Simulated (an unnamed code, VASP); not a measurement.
# TiSe2: VASP beside the unnamed code, part 2 of 2

Aim: how closely do two programs agree when they are given the same cell, functional and k mesh? Of the first pair: The structure shown is the start of the unnamed-code relaxation below; VASP solves that cell, so the two are compared at the walk's first step.

VASP 6.6.1 and the unnamed code.

So far: The structure; the unnamed code: relaxation, PBE; VASP: single point, PBE, start cell, pair 1.

### Step 3. VASP: single point, PBE, start cell, pair 1 (continued)

Level of this step: PBE, no spin polarisation; plane waves and PAW (Se, Ti_sv) (VASP).

Numbers of over 12 decimals in the logs are rounded to 6 here.

Parts of OUTCAR (step 3):

```text
ion  position               nearest neighbor table
   1  0.667  0.333  0.366-   3 2.60   3 2.60   3 2.60
   2  0.333  0.667  0.265-   3 2.60   3 2.60   3 2.60
   3  0.000  0.000  0.315-   1 2.60   1 2.60   1 2.60   2 2.60   2 2.60   2 2.60

  LATTYP: Found a hexagonal cell.
 ALAT       =     3.6757280000
 C/A-ratio  =     8.1114377887

 Subroutine GETGRP returns: Found  6 space group operations
 (whereof  6 operations were pure point group operations)

The static configuration has the point symmetry C_3v.

 Found      8 irreducible k-points:

   k-points           NKPTS =      8   k-points in BZ     NKDIM =      8   number of bands    NBANDS=     18

   dimension x,y,z NGX =    24 NGY =   24 NGZ =  196
   dimension x,y,z NGXF=    48 NGYF=   48 NGZF=  392

   ENCUT  =  400.0 eV  29.40 Ry    5.42 a.u.   5.99  5.99 48.62*2*pi/ulx,y,z

   NELECT =      24.0000    total number of electrons

 k-points in reciprocal lattice and weights: Automatic mesh
   0.00000000  0.00000000  0.00000000       0.020
   0.14285714  0.00000000  0.00000000       0.122
   0.28571429  0.00000000  0.00000000       0.122
   0.42857143  0.00000000  0.00000000       0.122
   0.14285714  0.14285714  0.00000000       0.122
   0.28571429  0.14285714  0.00000000       0.245
   0.42857143  0.14285714  0.00000000       0.122
   0.28571429  0.28571429  0.00000000       0.122

 dipolmoment           0.000000      0.000000     -0.000435 electrons x Angstroem

 average (electrostatic) potential at core
       1 -61.4229       2 -61.4186       3 -85.5583

 E-fermi :  -3.5016

 k-point     1 :       0.0000    0.0000    0.0000
  band No.  band energies     occupation
    ...
      6     -15.9603      2.00000
      7      -7.6927      2.00000
      8      -5.9259      2.00000
      9      -5.9259      2.00000
     10      -4.6498      2.00000
     11      -3.3868      0.18282
     12      -3.3868      0.18281
     13      -3.2311      0.00890
     14      -3.2311      0.00890
     15      -2.6934      0.00000
    ...

 k-point     2 :       0.1429    0.0000    0.0000
  band No.  band energies     occupation
    ...
      8      -6.4444      2.00000
      9      -5.8706      2.00000
     10      -4.8518      2.00000
     11      -4.3011      2.00000
     12      -4.1346      1.99999
     13      -3.1103      0.00080
     14      -2.5890      0.00000
     15      -2.3379      0.00000
     16      -1.0476      0.00000
     17      -0.4904      0.00000
    ...

 k-point     3 :       0.2857    0.0000    0.0000
  band No.  band energies     occupation
    ...
      8      -7.0131      2.00000
      9      -6.3409      2.00000
     10      -5.8082      2.00000
     11      -4.6864      2.00000
     12      -4.5264      2.00000
     13      -3.3125      0.04454
     14      -2.3773      0.00000
     15      -2.1611      0.00000
     16      -1.0826      0.00000
     17      -0.5678      0.00000
    ...

  Total       -2.1539668     -2.1539670     -0.2906656      0.0000000      0.0000000      0.0000000
  in kB       -9.8921568     -9.8921579     -1.3348903      0.0000000      0.0000000      0.0000000
  external PRESSURE =      -7.0397350 kB  Pullay stress =       0.0000000 kB

  energy-cutoff  :      400.00
  volume of cell :      348.87
      direct lattice vectors                 reciprocal lattice vectors
     3.675728000  0.000000000  0.000000000     0.272054951  0.157070990  0.000000000
    -1.837864000  3.183274000  0.000000000     0.000000000  0.314141981  0.000000000
     0.000000000  0.000000000 29.815439000     0.000000000  0.000000000  0.033539671

 POSITION                                       TOTAL-FORCE (eV/Angst)
 -----------------------------------------------------------------------------------
      1.83786      1.06109     10.90544        -0.000000     -0.000000     -0.058793
      0.00000      2.12218      7.89772         0.000000      0.000000      0.077012
      0.00000      0.00000      9.40344         0.000000      0.000000     -0.018218
 -----------------------------------------------------------------------------------
    total drift:                                0.000000     -0.000000     -0.000867

  FREE ENERGIE OF THE ION-ELECTRON SYSTEM (eV)
  ---------------------------------------------------
  free  energy   TOTEN  =       -18.1195828162 eV

  energy  without entropy=      -18.1096000729  energy(sigma->0) =      -18.11459144

 vacuum level on the upper side and lower side of the slab         1.906         1.913

 total charge
# of ion       s       p       d       tot
------------------------------------------
    1        1.469   2.347   0.027   3.842
    2        1.469   2.346   0.027   3.841
    3        2.172   6.141   1.761  10.075
--------------------------------------------------
tot          5.110  10.834   1.814  17.758

[... 3 further parts left out ...]
```

### Step 4. Comparison

Known differences besides the potentials themselves: the unnamed code cuts the interaction across the vacuum, VASP repeats the sheet with a dipole correction (LDIPOL); the data sets hold 44 valence electrons in the unnamed code (on its default PAW (the set named soft_2) files) and 24 in VASP; the cutoff is 420 eV in the unnamed code and 400 eV in VASP. Total energies have different zeros and are not compared.

Forces (eV/Å; atoms numbered as in POSCAR):

```tsv
atom	unnamed code x, y, z	VASP x, y, z
Se1	0.000, 0.000, -0.078	0.000, 0.000, -0.059
Se2	0.000, 0.000, 0.096	0.000, 0.000, 0.077
Ti3	0.000, 0.000, -0.017	0.000, 0.000, -0.018
```

The forces differ by 9.1 meV/Å r.m.s., which is 27.7 % of the r.m.s. force of 0.033 eV/Å (both taken over all components). Where the cell holds vacuum, a pressure given here is an average over it and none of the material.

### Step 5. The unnamed code: relaxation, PBE

This run makes the geometry at which the two programs are then compared.

The structure compared here is the end of the unnamed-code relaxation.

This is the run of step 2 again, met here at its other cell.

### Step 6. VASP: single point, PBE, relaxed cell, pair 2

The same cell, functional, mesh and smearing now go to VASP, with its own data sets.

Input file INCAR:

```
SYSTEM = TiSe2
PREC = Accurate
ENCUT = 400
EDIFF = 1E-06
NELM = 120
ISMEAR = -1
SIGMA = 0.05
LREAL = .FALSE.
ALGO = Normal
GGA = PE
NBANDS = 18
LASPH = .TRUE.
LORBIT = 11
LWAVE = .FALSE.
LCHARG = .FALSE.
ISIF = 2
LDIPOL = .TRUE.
IDIPOL = 3
DIPOL = 0.5 0.5 0.315
LVHAR = .TRUE.
GGA_COMPAT = .FALSE.
NELMDL = -8
```

Input file POSCAR:

```
TiSe2
1.0
    3.5372797696      0.0000000028      0.0000000000
   -1.7686398872      3.0633741394      0.0000000000
    0.0000000000      0.0000000000     29.8154391208
Se Ti
2 1
Direct
    0.6666666667      0.3333333333      0.3673442791
    0.3333333333      0.6666666667      0.2633495040
    0.0000000000      0.0000000000      0.3153465995
```

Input file KPOINTS:

```
Automatic mesh
0
Gamma
7 7 1
0 0 0
```

PAW data sets: Se and Ti_sv (PBE family, release 64).

On the command line:

```sh
> mpirun -np 1 vasp_std
```

Log:

```text
[... set-up lines as in an earlier step ...]
 entering main loop
       N       E                     dE             d eps       ncg     rms          rms(c)
DAV:   1     0.153403953235E+03    0.15340E+03   -0.94339E+03   352   0.811E+02
DAV:   2     0.209898925548E+01   -0.15130E+03   -0.14715E+03   374   0.224E+02
DAV:   3    -0.204035795837E+02   -0.22503E+02   -0.22430E+02   508   0.782E+01
DAV:   4    -0.213247690899E+02   -0.92119E+00   -0.91947E+00   400   0.150E+01
[...]
DAV:  23    -0.181981109815E+02   -0.10625E-05   -0.67955E-08   232   0.244E-03    0.118E-03
DAV:  24    -0.181981248506E+02   -0.13869E-04   -0.74318E-07   236   0.281E-03    0.755E-04
DAV:  25    -0.181981258433E+02   -0.99270E-06   -0.40617E-08   224   0.142E-03
   1 F= -.18198126E+02 E0= -.18193949E+02  d E =-.835465E-02
```

OUTCAR, selected parts (step 6):

```text
  Total       -0.0346852     -0.0346852     -0.0285379     -0.0000000      0.0000000      0.0000000
  in kB       -0.1720063     -0.1720063     -0.1415212     -0.0000000      0.0000000      0.0000000
  external PRESSURE =      -0.1618446 kB  Pullay stress =       0.0000000 kB

 POSITION                                       TOTAL-FORCE (eV/Angst)
 -----------------------------------------------------------------------------------
      1.76864      1.02112     10.95253        -0.000000     -0.000000      0.020390
     -0.00000      2.04225      7.85188         0.000000      0.000000     -0.020390
      0.00000      0.00000      9.40220         0.000000      0.000000     -0.000000
 -----------------------------------------------------------------------------------
    total drift:                               -0.000000     -0.000000     -0.013307

  FREE ENERGIE OF THE ION-ELECTRON SYSTEM (eV)
  ---------------------------------------------------
  free  energy   TOTEN  =       -18.1981258433 eV

  energy  without entropy=      -18.1897711967  energy(sigma->0) =      -18.19394852

[... 1 part as in an earlier step ...]

[... 2 further parts left out ...]
[key lines of the parts left out:]
E-fermi :  -3.3399
```

### Step 7. Differences

What differs besides the data sets and the points named for the pairs above, as far as they apply: the data sets hold 44 valence electrons in the unnamed code (on its default PAW (the set named soft_2) files) and 24 in VASP. Total energies have different zeros and are not compared.

The largest component of a force difference here is 22 meV/Å. Where the cell holds vacuum, a pressure given here is an average over it and none of the material.

### Step 8. Results

| Quantity | Value |
| --- | --- |
| r.m.s. force difference (single point, PBE, start cell, pair 1) | 9.1 meV/Å |
| r.m.s. force difference (single point, PBE, relaxed cell, pair 2) | 11 meV/Å |

In words: The r.m.s. force difference is 11 meV/Å (single point, PBE, relaxed cell, pair 2), within the 12 meV/Å picked in this series as the mark of a large difference. The data sets hold unlike numbers of valence electrons (44 in the unnamed code and 24 in VASP), so part of the differences may come from the potentials. Such differences can come from data sets, numerical settings and the points named under the comparisons, not from the functional's error against experiment.

[Lines on the potential files, build, host, timing and source positions are cut from VASP's logs without a mark.]

[Logs are printed without paths, hosts, clocks, repeated set-up lines and the standing remarks that a program may print on its own settings, such as how far it seeks lower states.]

[Hosts, paths, dates, database ids (printed as entryN), source tags and the programs' standing remarks are cut or masked in the printed files.]

[VASP runs that did not converge can be left out without a line of their own.]
